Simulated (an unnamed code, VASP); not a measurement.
# WS2 (Tungstenite): VASP beside the unnamed code

One calculation is typed for both programs; each brings its own data sets. How far apart do they land? The cell is taken from a series of runs on this material, whose earlier steps may have relaxed, scaled, displaced or heated it; both programs get it as it stands.

Program: the unnamed code. Level of theory: plane waves, with VASP 6.6.1 beside it; HF with an exact-exchange share of 1. Results are calculated unless marked as measured.

## (1) The structure

Symmetry: P6_3/mmc, No. 194, hexagonal system. The conventional cell has a = 3.153 Å, b = 3.153 Å, c = 12.323 Å, α = 90.00°, β = 90.00°, γ = 120.00°. Nearest to W lie 6 S at 2.40 Å. S has 3 W at 2.40 Å nearest. Farther neighbours and most contacts between anions are not listed.

Coordinates:

```cif
data_structure
_symmetry_space_group_name_H-M 'P 1'
_symmetry_Int_Tables_number 1
_cell_length_a 3.1532
_cell_length_b 3.1532
_cell_length_c 12.3230
_cell_angle_alpha 90.000
_cell_angle_beta 90.000
_cell_angle_gamma 120.000
_cell_volume 106.11
loop_
_atom_site_label
_atom_site_type_symbol
_atom_site_fract_x
_atom_site_fract_y
_atom_site_fract_z
_atom_site_occupancy
W1 W 0.33333 0.66667 0.25000 1
W2 W 0.66667 0.33333 0.75000 1
S3 S 0.33333 0.66667 0.62250 1
S4 S 0.66667 0.33333 0.12250 1
S5 S 0.33333 0.66667 0.87750 1
S6 S 0.66667 0.33333 0.37750 1
```

## (2) the unnamed code: G0W0 gap, HF with an exact-exchange share of 1

The unnamed code runs on its PAW soft_1 files.

Quasiparticle shifts depend on high empty states and on the cores, so they are the hardest test of two PAW sets.

File input.yaml:

```yaml
crystal:
  lattice:
    - [3.1532, 0.0, 0.0]
    - [-1.5766, 2.7307513032, 0.0]
    - [0.0, 0.0, 12.323]
  atoms:
    - { symbol: W, position: [0.3333333333, 0.6666666667, 0.25] }
    - { symbol: W, position: [0.6666666667, 0.3333333333, 0.75] }
    - { symbol: S, position: [0.3333333333, 0.6666666667, 0.6225] }
    - { symbol: S, position: [0.6666666667, 0.3333333333, 0.1225] }
    - { symbol: S, position: [0.3333333333, 0.6666666667, 0.8775] }
    - { symbol: S, position: [0.6666666667, 0.3333333333, 0.3775] }
kpoints:
  mp_grid: { grid: [6, 6, 2] }
hamiltonian:
  xc: hf
  pseudopotentials: { kind: paw, paw: { folder: soft_1 } }
scf:
  occupations: { method: fixed }
gw:
  n_empty_bands: 240
  ecut_chi: 100
  qp_bands: [v2, c2]
  qp_kpoints: band_edges
  screening: { model: contour_deformation }
```

The run is started by

```bash
$ dft run input.yaml --threads 3 --pin off --max-ram 92160MiB --backend cuda --events-out ev --progress --plain --runs-dir out --devices 1 --max-vram 13GiB
```

Numbers of over 12 decimals in the logs are rounded to 6 here.

The log of the run:

```text
GPUs: using 1 of 1 available (devices: 1).
Engine: dft, x86_64-unknown-linux-gnu
Pseudopotentials: kind: paw
Pseudopotential: W, paw, valence charge 14, recommended cutoff 420 eV (normal), soft_1/W.paw
Pseudopotential: S, paw, valence charge 6, recommended cutoff 420 eV (normal), soft_1/S.paw
Functional definition: HF
  exchange = exact_x
  correlation = 0
davidson cushion auto → on  (no smearing: the cushion is to keep the highest requested band from converging to the state above it; pin scf.eigensolver.cushion to override)
device memory: the entry about to start is reckoned to put 1.1 GiB on a device that reports 39.8 GiB free (of which the cap on the GPU budget leaves the run 13.0 GiB)
GPU FFT provider: cuFFT
GPU libraries: cuBLAS 13.8.2, cuFFT 12.4.0, cuSOLVER 12.3.4
Crystal: 6 atoms, lattice volume = 106.108 Å³
Basis set: ecut = 420 eV, 2057 PW (Γ)
Bands: 32, of which v1, the nominal top of the filled ones, is band 26 counted from 1 (25 counted from 0)
Symmetry: 24 space group operations
Space group: P63/mmc (ITA 194), of the structure as read, at distance tolerance 4.7e-5 Å
k-points: 14 of 72
Non-local potential: W, projectors of the file, l = 0: 3, l = 1: 2, l = 2: 2, l = 3: 1
Non-local potential: S, projectors of the file, l = 0: 2, l = 1: 2, l = 2: 1
PAW form: soft (Blöchl's): semilocal exchange-correlation on the pseudo side does not see the compensation charge
PAW frozen core: W, regenerated for the run's functional, and the local potential with it (the file was generated under x = pbe(κ = 0.804, μ = 0.219515), c = pbe(β = 0.066725))
PAW frozen core: S, regenerated for the run's functional, and the local potential with it (the file was generated under x = pbe(κ = 0.804, μ = 0.219515), c = pbe(β = 0.066725))
PAW one-centre angular grid: W, 590 points (default); XC on 64 Gauss nodes
PAW one-centre angular grid: S, 110 points (default); XC on 64 Gauss nodes
Initial density: superposition of atomic densities (chi_scale 0.1, normalization cell, long waves kept (reshape's long-wave potential 0.03 eV rms))
Initial wavefunctions: pseudopotential atomic-orbital guess
GPU buffer pool allocated for 51840 grid points (all kernels)
GPU transforms: local potential and band sums: pruned to the plane-wave sphere, on 24×24×90
Functional: x = pbe(κ = 0.804, μ = 0.219515), c = none, warm-up for x = 0 pbe(κ = 0.804, μ = 0.219515) + 1 exact, c = none
SCF iter   1: F=—  HF=-24070.328951 eV  |F-HF|=—  |Δ(HF+E_count)|=         —  Δρ=5.11e-2  dr2=3.27e0  ethr=1.00e-1  ⟨swp⟩=3.9  Hψ=1366  notcnv=0
preconditioner: auto → none  [insulator: Δε(μ)=0.944 eV  Ē_g=8.865 eV  n_scr=26 (ndim 8)  ℏωp=21.6 eV  f_vac=0.001]
SCF iter   2: F=—  HF=-24069.514022 eV  |F-HF|=—  |Δ(HF+E_count)|=   8.15e-1  Δρ=2.07e-2  dr2=6.13e-1  ethr=6.29e-3  ⟨swp⟩=3.3  Hψ=1297  notcnv=0
SCF iter   3: F=—  HF=-24069.612734 eV  |F-HF|=—  |Δ(HF+E_count)|=   9.87e-2  Δρ=1.87e-2  dr2=1.10e0  ethr=1.18e-3  ⟨swp⟩=4.0  Hψ=1228  notcnv=0
iter 4 solved again at ethr=7.94e-5 eV; its pass at ethr=1.18e-3 eV (dr2=4.13e-2 eV) is discarded
SCF iter   4: F=—  HF=-24069.444994 eV  |F-HF|=—  |Δ(HF+E_count)|=   1.68e-1  Δρ=7.98e-3  dr2=4.16e-2  ethr=7.94e-5  ⟨swp⟩=2.9  Hψ=2166  notcnv=0
SCF iter   5: F=—  HF=-24069.447634 eV  |F-HF|=—  |Δ(HF+E_count)|=   2.64e-3  Δρ=1.02e-3  dr2=6.40e-4  ethr=7.94e-5  ⟨swp⟩=2.0  Hψ=994  notcnv=0
SCF iter   6: F=-24069.447911 eV  HF=-24069.447955 eV  |F-HF|=4.41e-5  |Δ(HF+E_count)|=   3.21e-4  Δρ=2.72e-4  dr2=8.79e-5  ethr=1.23e-6  ⟨swp⟩=4.0  Hψ=1339  notcnv=0
SCF 1 stopped early in 6 iterations: F = -24069.447911 eV  dr2 = 8.79e-5
  greatest PAW one-centre occupation: 0.999 electrons in one spin orbital (limit 2), on the W atom at site 1 (counted from 0), in its partial waves of l = 0
device memory: the entry about to start is reckoned to put 1.4 GiB (of the 1.5 GiB reckoned in all, the device holds 0.1 GiB already) on a device that reports 39.7 GiB free (of which the cap on the GPU budget leaves the run 12.9 GiB)
GPU FFT provider: cuFFT
GPU libraries: cuBLAS 13.8.2, cuFFT 12.4.0, cuSOLVER 12.3.4
Initial density: handed on by an earlier stage of this run
Initial wavefunctions: those handed on with the density
GPU buffer pool allocated for 51840 grid points (all kernels)
GPU transforms: local potential and band sums: pruned to the plane-wave sphere, on 24×24×90
Functional: x = 0 pbe(κ = 0.804, μ = 0.219515) + 1 exact, c = none
Exchange kernel: α = 1.0000, full range, Wigner–Seitz truncation, v(0) = 13194.3118 eV·Å³, q-mesh 6×6×2, nearest image of the exchange supercell L = 18.92 Å, pair-density grid 15×15×60, without the augmentation charges, whose exchange is taken in its separable form by FFT convolution over the k-point mesh (sized by the pseudopotential files, 20×20×90 at the most), smooth part of the exact exchange by density-matrix convolution in up to 2.99 GiB of GPU memory as planned if the GPU has room (build and FFT work areas not counted)
[...]
Frozen-core exchange: fock
SCF iter   1: F=—  HF=-24070.463248 eV  |F-HF|=—  |Δ(HF+E_count)|=         —  Δρ=7.17e-5  dr2=1.51e-6  ethr=4.86e-7  ⟨swp⟩=3.1  Hψ=1027  notcnv=0
preconditioner: auto → none  [insulator: Δε(μ)=6.108 eV  Ē_g=17.155 eV  n_scr=26 (ndim 8)  ℏωp=21.4 eV  f_vac=0.016]
[...]
Exchange-term sweep: 11 of 14 (spin, k) points
Exchange-term sweep: 12 of 14 (spin, k) points
Exchange-term sweep: 13 of 14 (spin, k) points
Exchange-term sweep: 14 of 14 (spin, k) points
G₀W₀ screening: q 1/14
[... further progress lines ...]
hybrid SCF converged: 3 outer / 19 inner (+6 warm-up), last move |dexx| = 1.06e-5 eV, tail = 6.71e-7 eV
Stability not checked: this state was not tested for a lower state beside it, because the functional holds exact exchange (a hybrid, or Hartree-Fock), whose exchange loop this test does not read (fock_operator; see scf.lower_state_search)
Free energy (F): -24070.463253 eV
Frozen-core exchange: fock
Harris-Foulkes:  -24070.463253 eV  (|F-HF|=2.15e-8)
Internal energy: -24070.463253 eV  (E = F + TS)
E sigma→0 (E₀):  -24070.463253 eV
Fermi energy:    10.316688 eV
--- Per-component energies (eV) ---
  E_band       = -733.513091
  E_kinetic    = 1254.153826
  E_local      = -3333.229519  (includes V_loc(G=0)·N_el)
  E_nonlocal   = 92.560988
  E_hartree    = 1371.205903
  E_xc         = 0.000000
  E_vxc        = 0.000000  (∫ρ·V_xc dr)
  E_exx        = -592.714930  (= α·E_x^exact, valence–valence)
  E_paw        = -19564.705541  (= ΣΔE_a)
  E_vpaw       = -303.974689  (= ΣTr[D̂ρ^β])
  E_aug_tail   = 0.000290  (compensation charges beyond the density's cutoff)
  E_ewald      = -3274.764942
  E_core_change = -22.969328  (= ΣΔE_core)
  E_smearing   = -0.000000  (= −TS)
  E_closure    = -0.000000  (closes the sum)
  Σ components = -24070.463253   (vs F -24070.463253, Δ=0.00e0)
--- Band table (eV; the first three rows and the last of 14) ---
  k-point 0: bands = [... 22 lower, 7.1317, 7.3813, 8.6203, 10.3167, 18.4434, 18.4434, 18.7712]
  k-point 1: bands = [... 22 lower, 7.0869, 7.0869, 9.7764, 9.7764, 18.5801, 18.5801, 18.5801]
  k-point 2: bands = [... 22 lower, 6.5564, 7.4956, 8.4860, 9.1567, 17.4449, 17.9742, 18.2357]
  k-point 13: bands = [... 22 lower, 5.2195, 5.2195, 9.7929, 9.7929, 16.4246, 16.4246, 19.1205]
  guard bands above this table: 3 of the run's 32 bands. The solve was not asked for them (output.publish_guard_bands: true or output.eigenvalues: true publishes all)
--- G₀W₀: contour deformation, 6 samples at zero and on the imaginary axis and 2 off it, 72 q-points, 240 empty bands' worth ---
  eigenvalues of the whole cell's RPA ε∞ on this k-mesh (on a slab, of 1 + 4πα/V) = 3.1024, 5.2078, 5.2078; static W/v taken at q = 0 is 0.204938
  bands read: the sum over 266 bands ends inside a degenerate multiplet in 3 slots, whose members it reads at an even weight; the widest, k=1: bands 265 to 268 (counted from 1) at 2/4 each
  gw.qp_kpoints: band_edges: 10 of 14 stored k-points solved, in 1 pass; an edge of the gap read off the rows below is read off those points alone
    valence top: of the k-points left out ik 6 came nearest to being solved in a further pass, in band 26 (counted from 1, as in the quasiparticle table): it holds the edge there only if its correction is more favourable than any solved in that band by at least 2.081 eV; those differ by 0.624 eV
    conduction bottom: of the k-points left out ik 4 came nearest to being solved in a further pass, in band 27 (counted from 1, as in the quasiparticle table): it holds the edge there only if its correction is more favourable than any solved in that band by at least 0.712 eV; those differ by 0.393 eV
    ik  band        ε_KS         Σx   Σc(E_QP)       V_xc       Z   E_QP_lin       E_QP  E_QP is
     0    25      8.6203   -18.5003     1.0791   -18.4783  0.8644     9.6740     9.6775  root
     0    26     10.3167   -19.6166     0.8664   -19.5673  0.8674    11.1321    11.1338  root
     0    27     18.4434   -13.3478    -3.1116   -13.3723  0.8611    15.3886    15.3563  root
     0    28     18.4434   -13.3478    -3.1116   -13.3723  0.8611    15.3886    15.3563  root
     1    25      9.7764   -19.3172     0.9873   -19.2778  0.8669    10.7219    10.7243  root
     1    26      9.7764   -19.3172     0.9873   -19.2778  0.8669    10.7219    10.7243  root
     1    27     18.5801   -13.3974    -3.1719   -13.4188  0.8606    15.4637    15.4296  root
     1    28     18.5801   -13.3974    -3.1719   -13.4188  0.8606    15.4637    15.4296  root
     2    25      8.4860   -18.9034     1.1410   -18.8724  0.8632     9.5921     9.5961  root
     2    26      9.1567   -19.2593     1.0487   -19.2197  0.8651    10.1629    10.1658  root
     2    27     17.4449   -12.5407    -3.0739   -12.5603  0.8669    14.4193    14.3906  root
     2    28     17.9742   -13.4261    -3.1201   -13.4523  0.8627    14.9115    14.8803  root
     3    25      8.9720   -19.2356     1.1075   -19.1992  0.8647    10.0398    10.0432  root
     3    26      8.9720   -19.2356     1.1075   -19.1992  0.8647    10.0398    10.0432  root
     3    27     17.8181   -12.8994    -3.1144   -12.9186  0.8648    14.7535    14.7229  root
     3    28     17.8181   -12.8994    -3.1144   -12.9186  0.8648    14.7535    14.7229  root
     8    25      8.1082   -19.2242     1.1912   -19.1958  0.8618     9.2666     9.2711  root
     8    26      8.1200   -19.2359     1.1822   -19.2068  0.8614     9.2688     9.2732  root
     8    27     16.5781   -12.2456    -2.9645   -12.2758  0.8707    13.6680    13.6439  root
     8    28     17.8008   -13.4159    -3.1886   -13.4421  0.8633    14.6706    14.6384  root
     9    25      8.1238   -19.2409     1.1862   -19.2123  0.8617     9.2771     9.2815  root
     9    26      8.1238   -19.2409     1.1862   -19.2123  0.8617     9.2771     9.2815  root
     9    27     17.1459   -12.7131    -3.0576   -12.7409  0.8680    14.1433    14.1160  root
     9    28     17.1459   -12.7131    -3.0576   -12.7409  0.8680    14.1433    14.1160  root
[...]
12    25      9.6638   -18.1945     0.6348   -18.1281  0.8692    10.2314    10.2322  root
    12    26      9.9369   -18.5877     0.6041   -18.5175  0.8690    10.4702    10.4708  root
    12    27     16.4245   -15.2719    -2.8263   -15.3407  0.8655    13.6869    13.6671  root
    12    28     16.4245   -15.2719    -2.8263   -15.3407  0.8655    13.6869    13.6671  root
    13    25      9.7929   -18.3699     0.6185   -18.3017  0.8691    10.3426    10.3433  root
    13    26      9.7929   -18.3699     0.6185   -18.3017  0.8691    10.3426    10.3433  root
    13    27     16.4246   -15.2738    -2.8262   -15.3427  0.8655    13.6869    13.6672  root
    13    28     16.4246   -15.2738    -2.8262   -15.3427  0.8655    13.6869    13.6672  root
```

It took 43 s on 1 × NVIDIA H100 80GB HBM3 (shared by up to 6 runs) with 3 threads of AMD EPYC 7R13 (Zen 3), shared host; peak memory 1.7 GiB.

(Part 1 of 2 ends here.)

[Lines on the potential files, build, host, timing and source positions are cut from VASP's logs without a mark.]

[Logs are printed without paths, hosts, clocks, repeated set-up lines and the standing remarks that a program may print on its own settings, such as how far it seeks lower states.]

[Hosts, paths, dates, database ids (printed as entryN), source tags and the programs' standing remarks are cut or masked in the printed files.]

[VASP runs that did not converge can be left out without a line of their own.]
